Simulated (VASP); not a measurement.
# GdZnGa (P6_3/mmc) in VASP: single point with LDA+U

Aim: the single point of GdZnGa with LDA+U.

Program: VASP 6.6.1. These are calculated values, not measurements. Logs are shortened: lines on timing, memory, paths and dates and some standing lists are left out, and cuts for length are marked.

## Step 1: The structure

Symmetry: P6_3/mmc, No. 194, hexagonal system. The conventional cell has a = 4.394 Å, b = 4.394 Å, c = 7.206 Å, α = 90.00°, β = 90.00°, γ = 120.00°. Around Gd (site symmetry -3m) lie 6 Zn at 3.11 Å and 6 Ga at 3.11 Å. Zn (site symmetry -6m2) has 3 Ga at 2.54 Å as nearest neighbours. Ga (site symmetry -6m2) is surrounded by 3 Zn at 2.54 Å.

The cell comes from a database or a generator and needn't be the stable form of this composition.

## Step 2: Single point, LDA+U, collinear spin, twin_end start

Input file INCAR:

```
PREC = Accurate
ENCUT = 520
EDIFF = 1E-6
ISMEAR = -1
SIGMA = 0.1
LREAL = False
LASPH = True
NELM = 150
ALGO = Normal
ISIF = 2
LWAVE = False
LCHARG = True
ISPIN = 2
MAGMOM = 7.88 7.88 0 0 -0.01 -0.01
LORBIT = 11
LMAXMIX = 6
LDAU = True
LDAUTYPE = 2
LDAUL = 3 -1 -1
LDAUU = 6 0 0
LDAUJ = 0 0 0
LDAUPRINT = 1
GGA = CA
LVHAR = True
NBANDS = 56
KPAR = 4
```

Input file KPOINTS:

```
regular mesh
0
Gamma
  12 12 6
```

Input file POSCAR:

```
GdZnGa
1.0
    4.3942693000      0.0000000000      0.0000000000
   -2.1971346500      3.8055488500      0.0000000000
    0.0000000000      0.0000000000      7.2055076000
Gd Zn Ga
2 2 2
Direct
    0.0000000000      0.0000000000      0.0000000000
    0.0000000000      0.0000000000      0.5000000000
    0.6666666700      0.3333333300      0.2500000000
    0.3333333300      0.6666666700      0.7500000000
    0.6666666700      0.3333333300      0.7500000000
    0.3333333300      0.6666666700      0.2500000000
```

Potentials or basis: VASP PAW PBE potentials, release 64 (Gd, Zn, Ga_d).

The run is started by

```
$ cat potpaw_PBE.64/Gd/POTCAR potpaw_PBE.64/Zn/POTCAR potpaw_PBE.64/Ga_d/POTCAR > POTCAR
$ mpirun -np 4 vasp_std > vasp.out
```

OUTCAR:

```text
PREC = Accurate
   ENCUT = 520
   EDIFF = 1E-6
   ISMEAR = -1
   LREAL = False
   LASPH = True
   NELM = 150
   ISIF = 2
   ISPIN = 2
   LORBIT = 11
   GGA = CA

 ion  position               nearest neighbor table
   1  0.000  0.000  0.000-   3 3.11   4 3.11   5 3.11   6 3.11   3 3.11   5 3.11   4 3.11   6 3.11
                             3 3.11   5 3.11   4 3.11   6 3.11
   2  0.000  0.000  0.500-   3 3.11   4 3.11   5 3.11   6 3.11   3 3.11   5 3.11   4 3.11   6 3.11
                             3 3.11   5 3.11   4 3.11   6 3.11
   3  0.667  0.333  0.250-   6 2.54   6 2.54   6 2.54   1 3.11   2 3.11   1 3.11   2 3.11   1 3.11
                             2 3.11
   4  0.333  0.667  0.750-   5 2.54   5 2.54   5 2.54   1 3.11   2 3.11   2 3.11   1 3.11   2 3.11
                             1 3.11
   5  0.667  0.333  0.750-   4 2.54   4 2.54   4 2.54   1 3.11   2 3.11   1 3.11   2 3.11   1 3.11
                             2 3.11
   6  0.333  0.667  0.250-   3 2.54   3 2.54   3 2.54   1 3.11   2 3.11   2 3.11   1 3.11   2 3.11
                             1 3.11

  LATTYP: Found a hexagonal cell.
 ALAT       =     4.3942693000
 C/A-ratio  =     1.6397510275

  Lattice vectors:

 A1 = (   4.3942693000,   0.0000000000,   0.0000000000)
 A2 = (  -2.1971346500,   3.8055488500,   0.0000000000)
 A3 = (   0.0000000000,   0.0000000000,   7.2055076000)

Analysis of symmetry for initial positions (statically):
=====================================================================
 Subroutine PRICEL returns:
 Original cell was already a primitive cell.

 Routine SETGRP: Setting up the symmetry group for a
 hexagonal supercell.

 Subroutine GETGRP returns: Found 24 space group operations
 (whereof 12 operations were pure point group operations)
 out of a pool of 24 trial point group operations.

The static configuration has the point symmetry D_3d.
 The point group associated with its full space group is D_6h.

Analysis of symmetry for dynamics (positions and initial velocities):
=====================================================================
 Subroutine PRICEL returns:
 Original cell was already a primitive cell.

 Routine SETGRP: Setting up the symmetry group for a
 hexagonal supercell.

 Subroutine GETGRP returns: Found 24 space group operations
 (whereof 12 operations were pure point group operations)
 out of a pool of 24 trial point group operations.

The dynamic configuration has the point symmetry D_3d.
 The point group associated with its full space group is D_6h.

Analysis of structural, dynamic, and magnetic symmetry:
=====================================================================
 Subroutine PRICEL returns:
 Original cell was already a primitive cell.

 Routine SETGRP: Setting up the symmetry group for a
 hexagonal supercell.

 Subroutine GETGRP returns: Found 24 space group operations
 (whereof 12 operations were pure point group operations)
 out of a pool of 24 trial point group operations.

The overall configuration has the point symmetry D_3d.
 The point group associated with its full space group is D_6h.

 Subroutine INISYM returns: Found 24 space group operations
 (whereof 12 operations are pure point group operations),
 and found     1 'primitive' translations

----------------------------------------------------------------------------------------

[... 178 lines left out ...]
  o =  0.9899  v = -0.0000  0.0000 -0.1751  0.0000 -0.0000  0.9846  0.0000  0.0000  0.0000  0.0000  0.0000  0.0000  0.0000  0.0000      0.0000  0.0000  0.0000  0.0000  0.0000  0.0000  0.0000  0.0000  0.0000  0.0000  0.0000  0.0000  0.0000  0.0000
  o =  0.9902  v = -0.0000  0.1751 -0.0000 -0.0000  0.9846 -0.0000 -0.0000  0.0000  0.0000  0.0000  0.0000  0.0000  0.0000  0.0000      0.0000  0.0000  0.0000  0.0000  0.0000  0.0000  0.0000  0.0000  0.0000  0.0000  0.0000  0.0000  0.0000  0.0000
  o =  0.9902  v = -0.0000 -0.0000 -0.9846 -0.0000 -0.0000 -0.1751  0.0000  0.0000  0.0000  0.0000  0.0000  0.0000  0.0000  0.0000      0.0000  0.0000  0.0000  0.0000  0.0000  0.0000  0.0000  0.0000  0.0000  0.0000  0.0000  0.0000  0.0000  0.0000
  o =  0.9903  v = -0.0000  0.0000  0.0000  0.0000  0.0000  0.0000  1.0000  0.0000  0.0000  0.0000  0.0000  0.0000  0.0000  0.0000      0.0000  0.0000  0.0000  0.0000  0.0000  0.0000  0.0000  0.0000  0.0000  0.0000  0.0000  0.0000  0.0000  0.0000

atom =   2  type =  1  l = 3

 onsite density matrix

spin component  1

  0.9897 -0.0000  0.0000  0.0001 -0.0000  0.0000  0.0000
 -0.0000  0.9899 -0.0000 -0.0000 -0.0001 -0.0000 -0.0000
  0.0000 -0.0000  0.9902 -0.0000  0.0000 -0.0001  0.0000
  0.0001 -0.0000 -0.0000  0.9891  0.0000  0.0000  0.0000
 -0.0000 -0.0001  0.0000  0.0000  0.9902  0.0000  0.0000
  0.0000 -0.0000 -0.0001  0.0000  0.0000  0.9899 -0.0000
  0.0000 -0.0000  0.0000  0.0000  0.0000 -0.0000  0.9903

spin component  2

  0.0019  0.0000  0.0000 -0.0002  0.0000 -0.0000 -0.0000
  0.0000  0.0039 -0.0000 -0.0000 -0.0002 -0.0000 -0.0000
  0.0000 -0.0000  0.0030 -0.0000  0.0000 -0.0002 -0.0000
 -0.0002 -0.0000 -0.0000  0.0012  0.0000  0.0000  0.0000
  0.0000 -0.0002  0.0000  0.0000  0.0030  0.0000  0.0000
 -0.0000 -0.0000 -0.0002  0.0000  0.0000  0.0039  0.0000
 -0.0000 -0.0000 -0.0000  0.0000  0.0000  0.0000  0.0022

 occupancies and eigenvectors

  o =  0.0011  v =  0.0000  0.0000  0.0000  0.0000  0.0000  0.0000  0.0000  0.2901 -0.0000 -0.0000  0.9570 -0.0000 -0.0000 -0.0000      0.0000  0.0000  0.0000  0.0000  0.0000  0.0000  0.0000  0.0000  0.0000  0.0000  0.0000  0.0000  0.0000  0.0000
  o =  0.0019  v =  0.0000  0.0000  0.0000  0.0000  0.0000  0.0000  0.0000  0.9570  0.0000 -0.0000 -0.2901 -0.0000  0.0000  0.0000      0.0000  0.0000  0.0000  0.0000  0.0000  0.0000  0.0000  0.0000  0.0000  0.0000  0.0000  0.0000  0.0000  0.0000
  o =  0.0022  v =  0.0000  0.0000  0.0000  0.0000  0.0000  0.0000  0.0000 -0.0000 -0.0000  0.0000  0.0000 -0.0000  0.0000  1.0000      0.0000  0.0000  0.0000  0.0000  0.0000  0.0000  0.0000  0.0000  0.0000  0.0000  0.0000  0.0000  0.0000  0.0000
  o =  0.0030  v =  0.0000  0.0000  0.0000  0.0000  0.0000  0.0000  0.0000 -0.0000 -0.2112 -0.0000 -0.0000 -0.9774 -0.0000 -0.0000      0.0000  0.0000  0.0000  0.0000  0.0000  0.0000  0.0000  0.0000  0.0000  0.0000  0.0000  0.0000  0.0000  0.0000
  o =  0.0030  v =  0.0000  0.0000  0.0000  0.0000  0.0000  0.0000  0.0000 -0.0000  0.0000 -0.9774 -0.0000  0.0000 -0.2112  0.0000      0.0000  0.0000  0.0000  0.0000  0.0000  0.0000  0.0000  0.0000  0.0000  0.0000  0.0000  0.0000  0.0000  0.0000
  o =  0.0040  v =  0.0000  0.0000  0.0000  0.0000  0.0000  0.0000  0.0000  0.0000 -0.9774  0.0000 -0.0000  0.2112 -0.0000  0.0000      0.0000  0.0000  0.0000  0.0000  0.0000  0.0000  0.0000  0.0000  0.0000  0.0000  0.0000  0.0000  0.0000  0.0000
  o =  0.0040  v =  0.0000  0.0000  0.0000  0.0000  0.0000  0.0000  0.0000  0.0000  0.0000  0.2112 -0.0000 -0.0000 -0.9774 -0.0000      0.0000  0.0000  0.0000  0.0000  0.0000  0.0000  0.0000  0.0000  0.0000  0.0000  0.0000  0.0000  0.0000  0.0000
  o =  0.9891  v = -0.0863  0.0000 -0.0000  0.9963  0.0000 -0.0000 -0.0000  0.0000  0.0000  0.0000  0.0000  0.0000  0.0000  0.0000      0.0000  0.0000  0.0000  0.0000  0.0000  0.0000  0.0000  0.0000  0.0000  0.0000  0.0000  0.0000  0.0000  0.0000
  o =  0.9897  v =  0.9963  0.0000 -0.0000  0.0863  0.0000 -0.0000 -0.0000  0.0000  0.0000  0.0000  0.0000  0.0000  0.0000  0.0000      0.0000  0.0000  0.0000  0.0000  0.0000  0.0000  0.0000  0.0000  0.0000  0.0000  0.0000  0.0000  0.0000  0.0000
  o =  0.9899  v = -0.0000  0.9846 -0.0000 -0.0000  0.1751 -0.0000 -0.0000  0.0000  0.0000  0.0000  0.0000  0.0000  0.0000  0.0000      0.0000  0.0000  0.0000  0.0000  0.0000  0.0000  0.0000  0.0000  0.0000  0.0000  0.0000  0.0000  0.0000  0.0000
  o =  0.9899  v = -0.0000 -0.0000 -0.1751 -0.0000 -0.0000 -0.9846  0.0000  0.0000  0.0000  0.0000  0.0000  0.0000  0.0000  0.0000      0.0000  0.0000  0.0000  0.0000  0.0000  0.0000  0.0000  0.0000  0.0000  0.0000  0.0000  0.0000  0.0000  0.0000
  o =  0.9902  v =  0.0000  0.1751  0.0000 -0.0000 -0.9846 -0.0000  0.0000  0.0000  0.0000  0.0000  0.0000  0.0000  0.0000  0.0000      0.0000  0.0000  0.0000  0.0000  0.0000  0.0000  0.0000  0.0000  0.0000  0.0000  0.0000  0.0000  0.0000  0.0000
  o =  0.9902  v =  0.0000 -0.0000  0.9846 -0.0000  0.0000 -0.1751 -0.0000  0.0000  0.0000  0.0000  0.0000  0.0000  0.0000  0.0000      0.0000  0.0000  0.0000  0.0000  0.0000  0.0000  0.0000  0.0000  0.0000  0.0000  0.0000  0.0000  0.0000  0.0000
  o =  0.9903  v =  0.0000 -0.0000  0.0000  0.0000  0.0000 -0.0000  1.0000  0.0000  0.0000  0.0000  0.0000  0.0000  0.0000  0.0000      0.0000  0.0000  0.0000  0.0000  0.0000  0.0000  0.0000  0.0000  0.0000  0.0000  0.0000  0.0000  0.0000  0.0000

 number of electron      85.9999997 magnetization      14.6705116

 Free energy of the ion-electron system (eV)
  ---------------------------------------------------
  ext. energy  EPLUGINS =         0.00000000
  ---------------------------------------------------
  free energy    TOTEN  =       -37.20781376 eV

  energy without entropy =      -37.10447983  energy(sigma->0) =      -37.15614679

 E-fermi :   3.7257     XC(G=0): -11.4579

 val. band max:        3.7192542463   @ k =   0.5000   0.0000   0.5000
 cond. band min:       3.7297713738   @ k =   0.2500   0.1667   0.3333
 fundamental gap:      0.0105171275
 Fermi energy:         3.7256553410

 spin component 1

 k-point     1 :       0.0000    0.0000    0.0000
  band No.  band energies     occupation
      1     -41.1319      1.00000
      2     -41.1093      1.00000
      3     -18.9191      1.00000
      4     -18.6453      1.00000
      5     -18.6453      1.00000
      6     -18.5978      1.00000
[... 2777 lines left out ...]
     54       7.3452      0.00000
     55       7.3621      0.00000

 [... further k-points ...]

 [bands above 55 left out]

------------------------ aborting loop because EDIFF is reached ----------------------------------------

  FORCE on cell =-STRESS in cart. coord.  units (eV):
  Direction    XX          YY          ZZ          XY          YZ          ZX
  --------------------------------------------------------------------------------------
  -------------------------------------------------------------------------------------
  Total       -2.8894985     -2.8894985     -1.8015777      0.0000000      0.0000000      0.0000000
  in kB      -38.4206326    -38.4206327    -23.9549367      0.0000000      0.0000000      0.0000000
  external PRESSURE =     -33.5987340 kB  Pullay stress =       0.0000000 kB

 VOLUME and BASIS-vectors are now :
 -----------------------------------------------------------------------------
  energy-cutoff  :      520.00
  volume of cell :      120.49
      direct lattice vectors                 reciprocal lattice vectors
     4.394269300  0.000000000  0.000000000     0.227569121  0.131387093  0.000000000
    -2.197134650  3.805548850  0.000000000     0.000000000  0.262774186  0.000000000
     0.000000000  0.000000000  7.205507600     0.000000000  0.000000000  0.138782728

 POSITION                                       TOTAL-FORCE (eV/Angst)
 -----------------------------------------------------------------------------------
      0.00000      0.00000      0.00000        -0.000000     -0.000000      0.000000
      0.00000      0.00000      3.60275        -0.000000     -0.000000      0.000000
      2.19713      1.26852      1.80138         0.000000     -0.000000     -0.000000
     -0.00000      2.53703      5.40413        -0.000000      0.000000     -0.000000
      2.19713      1.26852      5.40413        -0.000000      0.000000      0.000000
     -0.00000      2.53703      1.80138         0.000000      0.000000      0.000000
 -----------------------------------------------------------------------------------
    total drift:                                0.000000      0.000000      0.000000

  FREE ENERGIE OF THE ION-ELECTRON SYSTEM (eV)
  ---------------------------------------------------
  free  energy   TOTEN  =       -37.2078137600 eV

  energy  without entropy=      -37.1044798296  energy(sigma->0) =      -37.15614679

 total charge

# of ion       s       p       d       f       tot
--------------------------------------------------
    1        2.031   5.580   0.597   6.942  15.150
    2        2.031   5.580   0.597   6.942  15.150
    3        0.655   0.523   9.704   0.000  10.882
    4        0.655   0.523   9.704   0.000  10.882
    5        0.924   0.855   9.940   0.000  11.718
    6        0.924   0.855   9.940   0.000  11.718
--------------------------------------------------
tot          7.220  13.916  40.481  13.885  75.502

 magnetization (x)

# of ion       s       p       d       f       tot
--------------------------------------------------
    1       -0.001  -0.058   0.138   6.905   6.984
    2       -0.001  -0.058   0.138   6.905   6.984
    3       -0.011   0.003   0.006   0.000  -0.002
    4       -0.011   0.003   0.006   0.000  -0.002
    5       -0.013  -0.002   0.005   0.000  -0.010
    6       -0.013  -0.002   0.005   0.000  -0.010
--------------------------------------------------
tot         -0.050  -0.115   0.297  13.810  13.942
```

Wall time 9.2 min (4 MPI ranks of Intel Xeon Platinum 8375C at 2.90GHz (Ice Lake), shared host); peak memory 0.8 GiB.

Results:

```
Free energy                                           : -37.2078 eV
Pressure                                              : -3.4 GPa
Band gap on the k mesh                                : none (metal or under the smearing width)
Net moment                                            : 14.67 μB per cell
Site moments                                          : Gd +6.98; Zn -0.00; Ga -0.01 μB
Valence electrons inside the program's atomic spheres : Gd 15.15; Zn 10.88; Ga 11.72
```

Eigenvalues of the final occupation matrices:
```csv
site,spin,trace,eigenvalues
site 1 f,1,6.93,0.99 0.99 0.99 0.99 0.99 0.99 0.99
site 1 f,2,0.02,0.00 0.00 0.00 0.00 0.00 0.00 0.00
site 2 f,1,6.93,0.99 0.99 0.99 0.99 0.99 0.99 0.99
site 2 f,2,0.02,0.00 0.00 0.00 0.00 0.00 0.00 0.00
```

Caveat: the PAW data sets were made with another functional, which shifts forces and pressure a little; spin-orbit coupling is left out, which moves the levels of the heavy elements.
